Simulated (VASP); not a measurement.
# Rb: convergence, equation of state

Rb, I4/mmm (no. 139), 1 atom in the cell. PBEsol; PAW potentials Rb_pv (PBE set). VASP 6.6.1.

Wanted: equilibrium volume within 0.5 %; bulk modulus within 2.5 %.

What the run is for: choice of potentials; Accuracy asked: standard; Volumes (times the given one): 0.91, 0.94, 0.97, 1, 1.03, 1.06, 1.09.

## Potentials and cutoff

| Potentials and cutoff | Equilibrium volume (Å³/atom) | Bulk modulus (GPa) | Time (s) |
|---|---|---|---|
| Rb_sv_GW, ENCUT 450 | 86.8 | 2.952 | 156 |
| Rb_sv, ENCUT 450 | 86.84 | 2.947 | 94 |
| Rb_pv, ENCUT 450 | 86.82 | 2.956 | 70 |

Chosen: Rb_pv, ENCUT 450, the fastest of those that stay within the tolerance.

## All choices together

| Input | Equilibrium volume (Å³/atom) | Bulk modulus (GPa) | Time (s) |
|---|---|---|---|
| chosen settings | 86.82 | 2.956 | 70 |
| reference settings throughout | 86.8 | 2.952 | 156 |

The tolerance is met.

## The input

INCAR:
```
GGA = PS
ISMEAR = 1
SIGMA = 0.1
LWAVE = False
LCHARG = False
ISIF = 2
NSW = 0
ENCUT = 450
PREC = Accurate
LASPH = True
LREAL = False
ALGO = Normal
EDIFF = 1E-7
NELM = 120
GGA_COMPAT = False
```

KPOINTS:
```
k-points
0
Gamma
  8 8 8
```

POSCAR.step1:
```
Rb
1.0
   -2.8630759485      2.8630759485      2.6463312943
    2.8630759485     -2.8630759485      2.6463312943
    2.8630759485      2.8630759485     -2.6463312943
Rb
1
Direct
    0.0000000000      0.0000000000      0.0000000000
```

POSCAR.step2:
```
Rb
1.0
   -2.8941987776      2.8941987776      2.6750980186
    2.8941987776     -2.8941987776      2.6750980186
    2.8941987776      2.8941987776     -2.6750980186
Rb
1
Direct
    0.0000000000      0.0000000000      0.0000000000
```

POSCAR.step3:
```
Rb
1.0
   -2.9246662668      2.9246662668      2.7032590145
    2.9246662668     -2.9246662668      2.7032590145
    2.9246662668      2.9246662668     -2.7032590145
Rb
1
Direct
    0.0000000000      0.0000000000      0.0000000000
```

POSCAR.step4:
```
Rb
1.0
   -2.9545118615      2.9545118615      2.7308451955
    2.9545118615     -2.9545118615      2.7308451955
    2.9545118615      2.9545118615     -2.7308451955
Rb
1
Direct
    0.0000000000      0.0000000000      0.0000000000
```

POSCAR.step5:
```
Rb
1.0
   -2.9837663567      2.9837663567      2.7578850253
    2.9837663567     -2.9837663567      2.7578850253
    2.9837663567      2.9837663567     -2.7578850253
Rb
1
Direct
    0.0000000000      0.0000000000      0.0000000000
```

POSCAR.step6:
```
Rb
1.0
   -3.0124581780      3.0124581780      2.7844047774
    3.0124581780     -3.0124581780      2.7844047774
    3.0124581780      3.0124581780     -2.7844047774
Rb
1
Direct
    0.0000000000      0.0000000000      0.0000000000
```

POSCAR.step7:
```
Rb
1.0
   -3.0406136247      3.0406136247      2.8104287603
    3.0406136247     -3.0406136247      2.8104287603
    3.0406136247      3.0406136247     -2.8104287603
Rb
1
Direct
    0.0000000000      0.0000000000      0.0000000000
```

Commands (each step's output is kept before the next begins):
```
cat potpaw_PBE.64/Rb_pv/POTCAR > POTCAR
cp POSCAR.step1 POSCAR
mpirun -np 1 vasp_std > vasp.out
cp POSCAR.step2 POSCAR
mpirun -np 1 vasp_std > vasp.out
cp POSCAR.step3 POSCAR
mpirun -np 1 vasp_std > vasp.out
cp POSCAR.step4 POSCAR
mpirun -np 1 vasp_std > vasp.out
cp POSCAR.step5 POSCAR
mpirun -np 1 vasp_std > vasp.out
cp POSCAR.step6 POSCAR
mpirun -np 1 vasp_std > vasp.out
cp POSCAR.step7 POSCAR
mpirun -np 1 vasp_std > vasp.out
```

Limits: Total energies under different potentials can't be compared; the cell and the gap can; every volume keeps the cell's shape and the atoms' fractional positions, so the modulus is that of a clamped cell, stiffer than the relaxed one, above all in layered crystals.

The chosen input took VASP 6.6.1 70 s on 1 core (Intel Xeon 6975P-C (Granite Rapids)), a shared host.
